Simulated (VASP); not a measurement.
# Si (I4_1/amd) in VASP: notebook

Si is run at these levels: PBE; tasks: single point.

All numbers are computed with VASP 6.6.1; they aren't measurements. Logs are shortened: lines on timing, memory, paths and dates and some standing lists are left out, and cuts for length are marked.

## Step 1: The cell of the first run

It takes space group I4_1/amd (No. 141, tetragonal). Conventional cell: a = 4.105 Å, b = 4.105 Å, c = 5.205 Å, α = 90.00°, β = 90.00°, γ = 90.00°. Si (site symmetry -4m2) has 4 Si at 2.43 Å within 3.2 Å.

## Step 2: Single point, PBE (21.93 Å³/atom)

Input file INCAR:

```
SYSTEM = Si
ALGO     = Normal         ! electronic algorithm
EDIFF    = 1E-6           ! SCF threshold, eV
ENCUT    = 520            ! plane-wave cutoff, eV
GGA      = PE             ! functional
ISIF     = 2              ! what is computed and relaxed
ISMEAR   = 0              ! smearing method
LASPH    = .TRUE.         ! aspherical terms in the spheres
LCHARG   = .FALSE.        ! write CHGCAR
LREAL    = .FALSE.        ! projectors in reciprocal space
LWAVE    = .FALSE.        ! write WAVECAR
NBANDS   = 11             ! bands
NELM     = 100            ! most SCF steps
PREC     = Accurate       ! precision mode
SIGMA    = 0.05           ! smearing width, eV
```

Input file KPOINTS:

```
k-points
0
G
  10 10 10
  0 0 0
```

Input file POSCAR:

```
Si
1.0
    0.0000000000      2.9025980004      2.6024693672
    2.9025980004      0.0000000000      2.6024693672
    2.9025980004      2.9025980004      0.0000000000
Si
2
Direct
    0.5000000000      0.5000000000      0.5000000000
    0.7500000000      0.7500000000      0.7500000000
```

Potentials or basis: VASP PAW PBE potentials, release 64 (Si).

On the command line:

```bash
> cat potpaw_PBE.64/Si/POTCAR > POTCAR
> mpirun -np 1 vasp_std > vasp.out
```

OUTCAR:

```text
SYSTEM = Si
   EDIFF = 1E-6
   ENCUT = 520
   GGA = PE
   ISIF = 2
   ISMEAR = 0
   LASPH = .TRUE.
   LREAL = .FALSE.
   NELM = 100
   PREC = Accurate

 ion  position               nearest neighbor table
   1  0.500  0.500  0.500-   2 2.43   2 2.43   2 2.43   2 2.43
   2  0.750  0.750  0.750-   1 2.43   1 2.43   1 2.43   1 2.43

  LATTYP: Found a body centered tetragonal cell.
 ALAT       =     4.1048934583
 C/A-ratio  =     1.2679838800

  Lattice vectors:

 A1 = (   0.0000000000,  -2.9025980004,  -2.6024693672)
 A2 = (   0.0000000000,   2.9025980004,  -2.6024693672)
 A3 = (   2.9025980004,   0.0000000000,   2.6024693672)

Analysis of symmetry for initial positions (statically):
=====================================================================
 Subroutine PRICEL returns:
 Original cell was already a primitive cell.

 Routine SETGRP: Setting up the symmetry group for a
 body centered tetragonal supercell.

 Subroutine GETGRP returns: Found 16 space group operations
 (whereof  8 operations were pure point group operations)
 out of a pool of 16 trial point group operations.

The static configuration has the point symmetry D_2d.
 The point group associated with its full space group is D_4h.

Analysis of symmetry for dynamics (positions and initial velocities):
=====================================================================
 Subroutine PRICEL returns:
 Original cell was already a primitive cell.

 Routine SETGRP: Setting up the symmetry group for a
 body centered tetragonal supercell.

 Subroutine GETGRP returns: Found 16 space group operations
 (whereof  8 operations were pure point group operations)
 out of a pool of 16 trial point group operations.

The dynamic configuration has the point symmetry D_2d.
 The point group associated with its full space group is D_4h.

 Subroutine INISYM returns: Found 16 space group operations
 (whereof  8 operations are pure point group operations),
 and found     1 'primitive' translations

----------------------------------------------------------------------------------------

                                     Primitive cell

  volume of cell :      43.8520

  direct lattice vectors                    reciprocal lattice vectors
     0.000000000  2.902598000  2.602469367    -0.172259472  0.172259472  0.192125220
     2.902598000  0.000000000  2.602469367     0.172259472 -0.172259472  0.192125220
     2.902598000  2.902598000  0.000000000     0.172259472  0.172259472 -0.192125220

  length of vectors
     3.898451226  3.898451226  4.104893458     0.310255946  0.310255946  0.310255946

  position of ions in fractional coordinates (direct lattice)
     0.500000000  0.500000000  0.500000000
     0.750000000  0.750000000  0.750000000

  ion indices of the primitive-cell ions
   primitive index   ion index
                 1           1
                 2           2

----------------------------------------------------------------------------------------

 KPOINTS: k-points

Automatic generation of k-mesh.
 Grid dimensions read from file:
 generate k-points for:   10   10   10

 Generating k-lattice:

  Cartesian coordinates                     Fractional coordinates (reciprocal lattice)
    -0.017225947  0.017225947  0.019212522     0.100000000  0.000000000  0.000000000
     0.017225947 -0.017225947  0.019212522     0.000000000  0.100000000  0.000000000
     0.017225947  0.017225947 -0.019212522     0.000000000  0.000000000  0.100000000

  Length of vectors
     0.031025595  0.031025595  0.031025595

  Shift w.r.t. Gamma in fractional coordinates (k-lattice)
     0.000000000  0.000000000  0.000000000

 Subroutine IBZKPT returns following result:
 ===========================================

 Found    102 irreducible k-points:

 Following reciprocal coordinates:
            Coordinates               Weight
  0.000000  0.000000  0.000000      1.000000
  0.100000  0.000000  0.000000      8.000000
  0.200000  0.000000  0.000000      8.000000
  0.300000  0.000000  0.000000      8.000000
  0.400000  0.000000  0.000000      8.000000
  0.500000  0.000000  0.000000      4.000000
[... 16 lines left out ...]
  0.300000  0.300000  0.000000      2.000000
  0.400000  0.300000  0.000000      8.000000
 [... further k-points ...]
   k-points           NKPTS =    102   k-points in BZ     NKDIM =    102   number of bands    NBANDS=     11
   number of dos      NEDOS =    301   number of ions     NIONS =      2
   total plane-waves  NPLWV =  28800
   dimension x,y,z NGX =    30 NGY =   30 NGZ =   32
   dimension x,y,z NGXF=    60 NGYF=   60 NGZF=   64
   ions per type =               2
   NGX,Y,Z   is equivalent  to a cutoff of  12.79, 12.79, 12.96 a.u.
   NGXF,Y,Z  is equivalent  to a cutoff of  25.59, 25.59, 25.92 a.u.
 SYSTEM =  Si
   PREC   = accura    normal or accurate (medium, high low for compatibility)
   ISTART =      0    job   : 0-new  1-cont  2-samecut
   ICHARG =      2    charge: 1-file 2-atom 10-const
   ISPIN  =      1    spin polarized calculation?
   LNONCOLLINEAR =      F non collinear calculations
   LSORBIT =      F    spin-orbit coupling
   LASPH  =      T    aspherical Exc in radial PAW
   ENCUT  =  520.0 eV  38.22 Ry    6.18 a.u.   7.25  7.25  7.63*2*pi/ulx,y,z
   NELM   =    100;   NELMIN=  2; NELMDL= -5     # of ELM steps
   EDIFF  = 0.1E-05   stopping-criterion for ELM
   LREAL  =      F    real-space projection
   EDIFFG = 0.1E-04   stopping-criterion for IOM
   NSW    =      0    number of steps for IOM
   IBRION =     -1    ionic relax: 0-MD 1-quasi-New 2-CG
   NFREE  =      0    steps in history (QN), initial steepest desc. (CG)
   ISIF   =      2    stress and relaxation
   ISYM   =      2    0-nonsym 1-usesym 2-fastsym
   POTIM  = 0.5000    time-step for ionic-motion
   TEBEG  =    0.0;   TEEND  =   0.0 temperature during run
   PSTRESS=    0.0 pullay stress
   NELECT =       8.0000    total number of electrons
   NUPDOWN=      -1.0000    fix difference up-down
   EMIN   =  10.00;   EMAX   =-10.00  energy-range for DOS
   EFERMI =   0.00;   METHOD = LEGACY
   ISMEAR =     0;   SIGMA  =   0.05  broadening in eV -4-tet -1-fermi 0-gaus
   EFERMI_NEDOS =   21; number of points for ismear=-14 and -15
   IALGO  =     38    algorithm
   IMIX   =      4    mixing-type and parameters
     AMIX     =   0.40;   BMIX     =  1.00
     AMIX_MAG =   1.60;   BMIX_MAG =  1.00
  volume/ion in A,a.u.               =      21.93       147.96
  Fermi-wavevector in a.u.,A,eV,Ry     =   0.928485  1.754583 11.729377  0.862085
  Thomas-Fermi vector in A             =   2.054667
   LORBIT       =      0    0 simple, 1 ext, 2 COOP (PROOUT), +10 PAW based schemes
   GGA     = PE    functional components
   LHFCALC =     F    Hartree Fock is set to
   AEXX    =    0.0000 exact exchange contribution
   IVDW    =     0    specifies the selected vdW correction
   LEPSILON=     F    determine dielectric tensor
   LRPA    =     F    only Hartree local field effects (RPA)
 non-spin polarized calculation
 Gauss-broadening in eV      SIGMA  =   0.05
  energy-cutoff  :      520.00
  volume of cell :       43.85
 maximum number of plane-waves:      1200
 NGX is ok and might be reduce to    30
   NGX = 15   NGY = 15   NGZ = 15

 number of electron       8.0000000 magnetization

 Free energy of the ion-electron system (eV)
  ---------------------------------------------------
  ext. energy  EPLUGINS =         0.00000000
  ---------------------------------------------------
  free energy    TOTEN  =       -10.70582427 eV

  energy without entropy =      -10.70570026  energy(sigma->0) =      -10.70576226

 E-fermi :   5.1140     XC(G=0):  -9.0729

 val. band max:        5.0713266528   @ k =   0.4000   0.4000   0.0000
 cond. band min:       5.3210361477   @ k =   0.5000   0.5000   0.0000
 fundamental gap:      0.2497094949
 Fermi energy:         5.1140323414

 k-point     1 :       0.0000    0.0000    0.0000
  band No.  band energies     occupation
      1      -6.3974      2.00000
      2       4.7470      2.00000
      3       4.7470      2.00000
      4       5.3993      0.00000
      5       7.1933      0.00000
      6       7.2471      0.00000
      7       7.6762      0.00000
      8       7.6762      0.00000
      9      11.7481      0.00000
     10      12.5708      0.00000
     11      13.3309      0.00000

 k-point     2 :       0.1000    0.0000    0.0000
  band No.  band energies     occupation
      1      -6.2757      2.00000
      2       3.7683      2.00000
      3       4.5412      2.00000
      4       5.0680      1.80678
      5       7.1247      0.00000
      6       7.6821      0.00000
      7       7.9159      0.00000
      8       8.5196      0.00000
      9      11.5608      0.00000
     10      12.8127      0.00000
     11      13.1034      0.00000

 k-point     3 :       0.2000    0.0000    0.0000
  band No.  band energies     occupation
      1      -5.9172      2.00000
      2       2.0397      2.00000
      3       4.1283      2.00000
      4       4.7436      2.00000
      5       6.7132      0.00000
      6       8.2445      0.00000
      7       8.2630      0.00000
      8      10.2347      0.00000
      9      11.6246      0.00000
     10      12.2925      0.00000
     11      13.9855      0.00000

 k-point     4 :       0.3000    0.0000    0.0000
  band No.  band energies     occupation
      1      -5.3494      2.00000
      2       0.3827      2.00000
      3       3.7486      2.00000
      4       4.4828      2.00000
      5       6.2987      0.00000
      6       8.2252      0.00000
      7       8.7573      0.00000
      8      11.7896      0.00000
      9      12.4479      0.00000
     10      12.5390      0.00000
     11      13.9513      0.00000
[... 239 lines left out ...]
 k-point    22 :      -0.2000    0.2000    0.0000
  band No.  band energies     occupation
      1      -5.2161      2.00000
      2       0.7321      2.00000
      3       2.6279      2.00000
      4       3.7202      2.00000
      5       7.1052      0.00000
      6       8.9328      0.00000
      7       9.5688      0.00000
      8      10.4604      0.00000
      9      10.9193      0.00000
     10      14.1486      0.00000
     11      14.7929      0.00000

 k-point    23 :       0.3000    0.3000    0.0000
  band No.  band energies     occupation
      1      -4.7912      2.00000
      2       0.9516      2.00000
      3       2.5262      2.00000
      4       2.5262      2.00000
      5       5.3245      0.00000
      6       7.4773      0.00000
      7      11.2567      0.00000
      8      11.2567      0.00000
      9      13.6265      0.00000
     10      13.6413      0.00000
     11      17.5659      0.00000

 k-point    24 :       0.4000    0.3000    0.0000
  band No.  band energies     occupation
      1      -4.1849      2.00000
      2      -0.0760      2.00000
      3       2.1403      2.00000
      4       2.2982      2.00000
      5       5.5012      0.00000
      6       7.0247      0.00000
      7      11.5329      0.00000
      8      11.5477      0.00000
      9      14.8707      0.00000
     10      15.0597      0.00000
     11      17.0073      0.00000

 [... further k-points ...]
[... 5 lines left out ...]
  --------------------------------------------------------------------------------------
  -------------------------------------------------------------------------------------
  Total       -2.3041366     -2.3041366      0.0163588      0.0000000      0.0000000      0.0000000
  in kB      -84.1839695    -84.1839695      0.5976848      0.0000000      0.0000000      0.0000000
  external PRESSURE =     -55.9234181 kB  Pullay stress =       0.0000000 kB

 VOLUME and BASIS-vectors are now :
 -----------------------------------------------------------------------------
  energy-cutoff  :      520.00
  volume of cell :       43.85
      direct lattice vectors                 reciprocal lattice vectors
     0.000000000  2.902598000  2.602469367    -0.172259472  0.172259472  0.192125220
     2.902598000  0.000000000  2.602469367     0.172259472 -0.172259472  0.192125220
     2.902598000  2.902598000  0.000000000     0.172259472  0.172259472 -0.192125220

 POSITION                                       TOTAL-FORCE (eV/Angst)
 -----------------------------------------------------------------------------------
      2.90260      2.90260      2.60247        -0.000000     -0.000000      0.000000
      4.35390      4.35390      3.90370         0.000000      0.000000     -0.000000
 -----------------------------------------------------------------------------------
    total drift:                                0.000000     -0.000000     -0.000000

  FREE ENERGIE OF THE ION-ELECTRON SYSTEM (eV)
  ---------------------------------------------------
  free  energy   TOTEN  =       -10.7058242710 eV

  energy  without entropy=      -10.7057002583  energy(sigma->0) =      -10.70576226
```

It took 19 s on 1 thread of AMD EPYC 9R45 (Zen 5), shared host; peak memory 0.16 GiB.

Results:

| Item | Value |
| --- | --- |
| Free energy | -10.7058 eV |
| Pressure | -5.6 GPa |
| Band gap on the k mesh | zero (bands 4 and 5 overlap by 0.33 eV) |

Stress tensor (GPa, compression positive):
```
-8.42  0.00  0.00
 0.00 -8.42  0.00
 0.00  0.00  0.06
```

Caveat: the cell stands under tension; semilocal functionals underestimate gaps, so a narrow gap can read as zero.

## Step 3: Single point, PBE (21.93 Å³/atom)

Input file INCAR:

```
SYSTEM = Si
PREC     = Accurate       ! precision mode
ENCUT    = 520            ! plane-wave cutoff, eV
EDIFF    = 1E-7           ! SCF threshold, eV
ISMEAR   = 0              ! smearing method
SIGMA    = 0.05           ! smearing width, eV
LREAL    = .FALSE.        ! projectors in reciprocal space
LASPH    = .TRUE.         ! aspherical terms in the spheres
NELM     = 60             ! most SCF steps
ALGO     = Normal         ! electronic algorithm
ISIF     = 2              ! what is computed and relaxed
LWAVE    = .FALSE.        ! write WAVECAR
LCHARG   = .TRUE.         ! write CHGCAR
GGA      = PE             ! functional
LELF     = .TRUE.         ! ELF
LVHAR    = .TRUE.       
NBANDS   = 11             ! bands
```

Input file KPOINTS:

```
Automatic mesh
0
G
  10 10 10
  0 0 0
```

Input file POSCAR:

```
Si
1.0
    0.0000000000      2.7318048078      2.9380560707
    2.7318048078      0.0000000000      2.9380560707
    2.7318048078      2.7318048078      0.0000000000
Si
2
Direct
    0.5000000000      0.5000000000      0.5000000000
    0.7500000000      0.7500000000      0.7500000000
```

Potentials or basis: VASP PAW PBE potentials, release 64 (Si).

On the command line:

```bash
> cat potpaw_PBE.64/Si/POTCAR > POTCAR
> mpirun -np 1 vasp_std > vasp.out
```

It took 23 s on 1 thread of AMD EPYC 9R45 (Zen 5), shared host; peak memory 0.15 GiB.

The run converged. Its results:

* Free energy: -10.7478 eV
* Pressure: -5.4 GPa
* Band gap on the k mesh: 0.35 eV (least direct gap 1.85 eV)

Stress tensor (GPa, compression positive):
```
 -2.89   0.00   0.00
  0.00  -2.89   0.00
  0.00   0.00 -10.49
```

Levels at points of the mesh, in eV from the valence-band top:
```
           k point  band 1  band 2  band 3  band 4  band 5  band 6  band 7  band 8
(0.00, 0.00, 0.00)  -11.54   -0.53    0.00    0.00    2.10    2.27    2.27    2.54
(0.50, 0.00, 0.00)   -9.42   -6.75   -1.63   -0.96    0.89    3.12    3.43    7.46
(0.50, 0.50, 0.00)   -7.97   -7.97   -2.45   -2.45    1.07    1.07    9.16    9.16
(0.50, 0.00, 0.50)   -7.58   -7.58   -2.95   -2.95    0.52    0.52    8.72    8.72
```

Caveat: the cell stands under tension. A k mesh can miss the band edges.

## Step 4: Single point, PBE (21.93 Å³/atom)

Input file INCAR:

```
SYSTEM = Si
PREC = Accurate
ENCUT = 520
EDIFF = 1E-7
ISMEAR = 0
SIGMA = 0.05
LREAL = .FALSE.
LASPH = .TRUE.
NELM = 100
ALGO = Normal
ISIF = 2
LWAVE = .FALSE.
LCHARG = .FALSE.
GGA = PE
NBANDS = 11
```

KPOINTS is that of step 3.

Input file POSCAR:

```
Si
1.0
    0.0000000000      2.6663238131      3.0841367546
    2.6663238131      0.0000000000      3.0841367546
    2.6663238131      2.6663238131      0.0000000000
Si
2
Direct
    0.5000000000      0.5000000000      0.5000000000
    0.7500000000      0.7500000000      0.7500000000
```

On the command line:

```bash
> cat potpaw_PBE.64/Si/POTCAR > POTCAR
> mpirun -np 1 vasp_std > vasp.out
```

Run time: 21 s. Hardware: 1 thread of AMD EPYC 9R45 (Zen 5), shared host; peak memory 0.15 GiB.

Results (log left out):

```yaml
Free_energy: -10.5893 eV
Pressure: -5.6 GPa
Band_gap_on_the_k_mesh: zero (bands 4 and 5 overlap by 0.05 eV)
```

Stress tensor (GPa, compression positive):
```
 -0.18   0.00   0.00
  0.00  -0.18   0.00
  0.00   0.00 -16.54
```

Levels at points of the mesh, in eV from the Fermi level:
| k point | band 1 | band 2 | band 3 | band 4 | band 5 | band 6 | band 7 | band 8 |
| --- | --- | --- | --- | --- | --- | --- | --- | --- |
| (0.00, 0.00, 0.00) | -11.72 | -1.12 | 0.04 | 0.04 | 1.64 | 2.07 | 2.07 | 2.59 |
| (0.50, 0.00, 0.00) | -9.58 | -6.93 | -2.14 | -0.76 | 0.30 | 3.16 | 3.51 | 7.38 |
| (0.50, 0.50, 0.00) | -8.39 | -8.39 | -2.25 | -2.25 | 1.27 | 1.27 | 8.89 | 8.89 |
| (0.50, 0.00, 0.50) | -7.62 | -7.62 | -3.25 | -3.25 | 0.18 | 0.18 | 7.75 | 7.75 |

Caveat: the cell stands under tension; semilocal functionals underestimate gaps, so a narrow gap can read as zero.

## Step 5: The runs side by side

```tsv
cell	gap on the mesh (eV)	pressure (GPa)
a = 3.898, b = 3.898, c = 4.105 Å, angles 58.2, 58.2, 63.5°, 2 atoms	none	-5.6
a = 4.012, b = 4.012, c = 3.863 Å, angles 61.2, 61.2, 57.6°, 2 atoms	0.35	-5.4
a = 4.077, b = 4.077, c = 3.771 Å, angles 62.5, 62.5, 55.1°, 2 atoms	none	-5.6
```

Alike in all rows: task single point; level PBE; potentials or basis VASP PAW PBE potentials, release 64 (Si); no spin polarisation; k mesh 10 × 10 × 10; cutoff (eV) 520; smearing gaussian 0.05 eV.

Caveats: the cell stands under tension; semilocal functionals underestimate gaps, so a narrow gap can read as zero (at least some runs).

Absolute energies hang on the potentials; compare differences alone.
